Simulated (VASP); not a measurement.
A run of VASP 6.6.1:

Contents of INCAR:

```
SYSTEM = YB6
  PREC = Accurate
  ENCUT = 600
  EDIFF = 1E-6
  ISMEAR = 0
  SIGMA = 0.1
  LREAL = .FALSE.
  LASPH = .TRUE.
  NELM = 80
  ALGO = Normal
  ISIF = 3
  LWAVE = .FALSE.
  LCHARG = .FALSE.
  GGA = PE
  IBRION = 2
  NSW = 100
  EDIFFG = -0.01
```

Contents of KPOINTS:

```
regular mesh
0
G
  10 10 10
  0 0 0
```

The input POSCAR:

```
YB6
1.0
    4.0897679300      0.0000000000      0.0000000000
    0.0000000000      4.0897679300      0.0000000000
    0.0000000000      0.0000000000      4.0897679300
Y B
1 6
Direct
    0.0000000000      0.0000000000      0.0000000000
    0.8011341100      0.5000000000      0.5000000000
    0.1988658800      0.5000000000      0.5000000000
    0.5000000000      0.5000000000      0.8011341100
    0.5000000000      0.5000000000      0.1988658800
    0.5000000000      0.1988658800      0.5000000000
    0.5000000000      0.8011341100      0.5000000000
```

Potentials or basis: VASP PAW PBE potentials, release 64 (Y_sv, B).

The run is started by

```sh
$ cat potpaw_PBE.64/Y_sv/POTCAR potpaw_PBE.64/B/POTCAR > POTCAR
$ mpirun -np 1 vasp_std > vasp.out
```

Hardware: 1 thread of Intel(R) Xeon(R) 6975P-C (Granite Rapids), on a shared host.

Problem. Estimate the wall time of this run.

Solution. Run time: 3.3 min on 1 thread of Intel(R) Xeon(R) 6975P-C (Granite Rapids), on a shared host, peak memory 0.26 GiB. Counts: scf iterations 47, k points 56, ion steps 5.
